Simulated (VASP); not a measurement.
# GdSe (Fm-3m) in VASP: single point with LDA+U

Aim: the single point of GdSe with LDA+U.

Program: VASP 6.6.1. These are calculated values, not measurements. Logs are shortened: lines on timing, memory, paths and dates and some standing lists are left out, and cuts for length are marked.

## Step 1: The cell of the first run

Symmetry: Fm-3m, No. 225, cubic system. Conventional cell: a = 5.771 Å, b = 5.771 Å, c = 5.771 Å, α = 90.00°, β = 90.00°, γ = 90.00°. Gd (site symmetry m-3m) has 6 Se at 2.89 Å within 3.8 Å. Se (site symmetry m-3m) has 6 Gd at 2.89 Å within 3.8 Å.

## Step 2: Single point, LDA+U, collinear spin, ferromagnetic start

INCAR reads:

```
SYSTEM = GdSe
ALGO = Normal ; EDIFF = 1E-6
ENCUT = 600 ; GGA = CA
GGA_COMPAT = .False. ; ISIF = 2
ISMEAR = -1 ; ISPIN = 2
LASPH = .True. ; LCHARG = .True.
LDAU = .True. ; LDAUJ = 0.9 0
LDAUL = 3 -1 ; LDAUPRINT = 1
LDAUTYPE = 1 ; LDAUU = 4.9 0
LELF = .True. ; LMAXMIX = 6
LORBIT = 11 ; LREAL = .False.
LVHAR = .True. ; LWAVE = .False.
MAGMOM = 7 0 ; NBANDS = 23
NELM = 200 ; PREC = Accurate
SIGMA = 0.1
```

KPOINTS reads:

```
k-points
0
Gamma
  5 5 5
  0 0 0
```

POSCAR reads:

```
GdSe
1.0
    4.0807130000      0.0000000000      0.0000000000
    2.0403565000      3.5340011236      0.0000000000
    2.0403565000      1.1780003745      3.3318882122
Gd Se
1 1
Direct
    0.0000000000      0.0000000000      0.0000000000
    0.5000000000      0.5000000000      0.5000000000
```

Potentials or basis: VASP PAW PBE potentials, release 64 (Gd, Se).

On the command line:

```sh
> cat potpaw_PBE.64/Gd/POTCAR potpaw_PBE.64/Se/POTCAR > POTCAR
> mpirun -np 1 vasp_std > vasp.out
```

OUTCAR:

```text
SYSTEM = GdSe
   EDIFF = 1E-6
   ENCUT = 600
   GGA = CA
   ISIF = 2
   ISMEAR = -1
   ISPIN = 2
   LASPH = .True.
   LORBIT = 11
   LREAL = .False.
   NELM = 200
   PREC = Accurate

 ion  position               nearest neighbor table
   1  0.000  0.000  0.000-   2 2.89   2 2.89   2 2.89   2 2.89   2 2.89   2 2.89
   2  0.500  0.500  0.500-   1 2.89   1 2.89   1 2.89   1 2.89   1 2.89   1 2.89

  LATTYP: Found a face centered cubic cell.
 ALAT       =     5.7709996688

  Lattice vectors:

 A1 = (   4.0807130000,   0.0000000000,   0.0000000000)
 A2 = (   2.0403565000,   3.5340011236,   0.0000000000)
 A3 = (   2.0403565000,   1.1780003745,   3.3318882122)

Analysis of symmetry for initial positions (statically):
=====================================================================
 Subroutine PRICEL returns:
 Original cell was already a primitive cell.

 Routine SETGRP: Setting up the symmetry group for a
 face centered cubic supercell.

 Subroutine GETGRP returns: Found 48 space group operations
 (whereof 48 operations were pure point group operations)
 out of a pool of 48 trial point group operations.

The static configuration has the point symmetry O_h .

Analysis of symmetry for dynamics (positions and initial velocities):
=====================================================================
 Subroutine PRICEL returns:
 Original cell was already a primitive cell.

 Routine SETGRP: Setting up the symmetry group for a
 face centered cubic supercell.

 Subroutine GETGRP returns: Found 48 space group operations
 (whereof 48 operations were pure point group operations)
 out of a pool of 48 trial point group operations.

The dynamic configuration has the point symmetry O_h .

Analysis of structural, dynamic, and magnetic symmetry:
=====================================================================
 Subroutine PRICEL returns:
 Original cell was already a primitive cell.

 Routine SETGRP: Setting up the symmetry group for a
 face centered cubic supercell.

 Subroutine GETGRP returns: Found 48 space group operations
 (whereof 48 operations were pure point group operations)
 out of a pool of 48 trial point group operations.
[... 164 lines left out ...]
  o =  0.9893  v = -0.0000  0.0678  0.0000  0.0000  0.1516  0.0000  0.9861  0.0000  0.0000  0.0000  0.0000  0.0000  0.0000  0.0000      0.0000  0.0000  0.0000  0.0000  0.0000  0.0000  0.0000  0.0000  0.0000  0.0000  0.0000  0.0000  0.0000  0.0000
  o =  0.9901  v = -0.0995 -0.0000 -0.4046 -0.0890  0.0000  0.9047 -0.0000  0.0000  0.0000  0.0000  0.0000  0.0000  0.0000  0.0000      0.0000  0.0000  0.0000  0.0000  0.0000  0.0000  0.0000  0.0000  0.0000  0.0000  0.0000  0.0000  0.0000  0.0000
  o =  0.9901  v = -0.0000 -0.9129  0.0000 -0.0000  0.4082 -0.0000 -0.0000  0.0000  0.0000  0.0000  0.0000  0.0000  0.0000  0.0000      0.0000  0.0000  0.0000  0.0000  0.0000  0.0000  0.0000  0.0000  0.0000  0.0000  0.0000  0.0000  0.0000  0.0000
  o =  0.9901  v = -0.7387  0.0000  0.0545 -0.6607 -0.0000 -0.1218  0.0000  0.0000  0.0000  0.0000  0.0000  0.0000  0.0000  0.0000      0.0000  0.0000  0.0000  0.0000  0.0000  0.0000  0.0000  0.0000  0.0000  0.0000  0.0000  0.0000  0.0000  0.0000

 number of electron      24.0000001 magnetization       7.0572562

 Free energy of the ion-electron system (eV)
  ---------------------------------------------------
  ext. energy  EPLUGINS =         0.00000000
  ---------------------------------------------------
  free energy    TOTEN  =       -19.40120359 eV

  energy without entropy =      -19.36110242  energy(sigma->0) =      -19.38115300

 E-fermi :   5.4145     XC(G=0): -10.8013

 val. band max:        5.3840179669   @ k =   0.2000  -0.0000   0.0000
 cond. band min:       5.4560175970   @ k =  -0.4000   0.4000   0.2000
 fundamental gap:      0.0719996301
 Fermi energy:         5.4145311918

 spin component 1

 k-point     1 :       0.0000    0.0000    0.0000
  band No.  band energies     occupation
      1     -40.3971      1.00000
      2     -17.8840      1.00000
      3     -17.8840      1.00000
      4     -17.8840      1.00000
      5      -9.5950      1.00000
      6      -2.2520      1.00000
[... 249 lines left out ...]
     22      12.5491      0.00000
     23      13.4503      0.00000
 Fermi energy:         5.4145311918

 spin component 2

 k-point     1 :       0.0000    0.0000    0.0000
  band No.  band energies     occupation
      1     -37.5270      1.00000
      2     -15.7878      1.00000
      3     -15.7878      1.00000
      4     -15.7878      1.00000
      5      -9.5525      1.00000
      6       2.3980      1.00000
[... 249 lines left out ...]
     22      13.2446      0.00000
     23      14.0979      0.00000

------------------------ aborting loop because EDIFF is reached ----------------------------------------

  FORCE on cell =-STRESS in cart. coord.  units (eV):
  Direction    XX          YY          ZZ          XY          YZ          ZX
  --------------------------------------------------------------------------------------
  -------------------------------------------------------------------------------------
  Total       -0.8463222     -0.8463222     -0.8463222     -0.0000000      0.0000000      0.0000000
  in kB      -28.2197489    -28.2197489    -28.2197489     -0.0000000      0.0000000      0.0000000
  external PRESSURE =     -28.2197489 kB  Pullay stress =       0.0000000 kB

 VOLUME and BASIS-vectors are now :
 -----------------------------------------------------------------------------
  energy-cutoff  :      600.00
  volume of cell :       48.05
      direct lattice vectors                 reciprocal lattice vectors
     4.080713000  0.000000000  0.000000000     0.245055215 -0.141482694 -0.100043372
     2.040356500  3.534001124  0.000000000     0.000000000  0.282965388 -0.100043372
     2.040356500  1.178000375  3.331888212     0.000000000  0.000000000  0.300130117

 POSITION                                       TOTAL-FORCE (eV/Angst)
 -----------------------------------------------------------------------------------
      0.00000      0.00000      0.00000        -0.000000      0.000000      0.000000
      4.08071      2.35600      1.66594         0.000000     -0.000000      0.000000
 -----------------------------------------------------------------------------------
    total drift:                                0.000000     -0.000000     -0.000000

  FREE ENERGIE OF THE ION-ELECTRON SYSTEM (eV)
  ---------------------------------------------------
  free  energy   TOTEN  =       -19.4012035891 eV

  energy  without entropy=      -19.3611024196  energy(sigma->0) =      -19.38115300

 total charge

# of ion       s       p       d       f       tot
--------------------------------------------------
    1        2.015   5.571   0.611   6.993  15.189
    2        1.437   2.465   0.044   0.000   3.946
--------------------------------------------------
tot          3.452   8.036   0.655   6.993  19.136

 magnetization (x)

# of ion       s       p       d       f       tot
--------------------------------------------------
    1       -0.003  -0.063   0.081   6.851   6.865
    2       -0.003  -0.031   0.002   0.000  -0.031
--------------------------------------------------
tot         -0.006  -0.094   0.083   6.851   6.834
```

stdout:

```text
POSCAR found type information on POSCAR GdSe
 POSCAR found :  2 types and       2 ions
 scaLAPACK will be used
 -----------------------------------------------------------------------------
|                                                                             |
|                                                                             |
|     You enforced a specific xc type in the INCAR file but a different       |
|     I HOPE YOU KNOW WHAT YOU ARE DOING!                                     |
|                                                                             |
 -----------------------------------------------------------------------------

 LDA part: xc-table for (Slater(with rela. corr.)+CA(PZ))
 , standard interpolation
 POSCAR, INCAR and KPOINTS ok, starting setup
 FFT: planning ... GRIDC
 FFT: planning ... GRID_SOFT
 FFT: planning ... GRID
 WAVECAR not read
 entering main loop
```

Wall time 61 s (1 thread of Intel Xeon (Emerald Rapids), shared host); peak memory 0.21 GiB.

Results:

| Quantity | Value |
| --- | --- |
| Free energy | -19.4012 eV |
| Pressure | -2.8 GPa |
| Net moment | 7.06 μB per cell |
| Site moments | Gd +6.87; Se -0.03 μB |
| Valence electrons inside the program's atomic spheres | Gd 15.19; Se 3.95 |

Eigenvalues of the final occupation matrices:
| site | spin | trace | eigenvalues |
| --- | --- | --- | --- |
| site 1 f | 1 | 6.93 | 0.99 0.99 0.99 0.99 0.99 0.99 0.99 |
| site 1 f | 2 | 0.07 | 0.01 0.01 0.01 0.01 0.01 0.01 0.01 |

Caveat: the k points lie up to 0.38 Å⁻¹ apart; the PAW data sets were made with another functional, which shifts forces and pressure a little; spin-orbit coupling is left out, which moves the levels of the heavy elements; a cell with one magnetic atom can't hold antiferromagnetic order, which such compounds often take. The state reached can hang on the start; a lower one may exist.
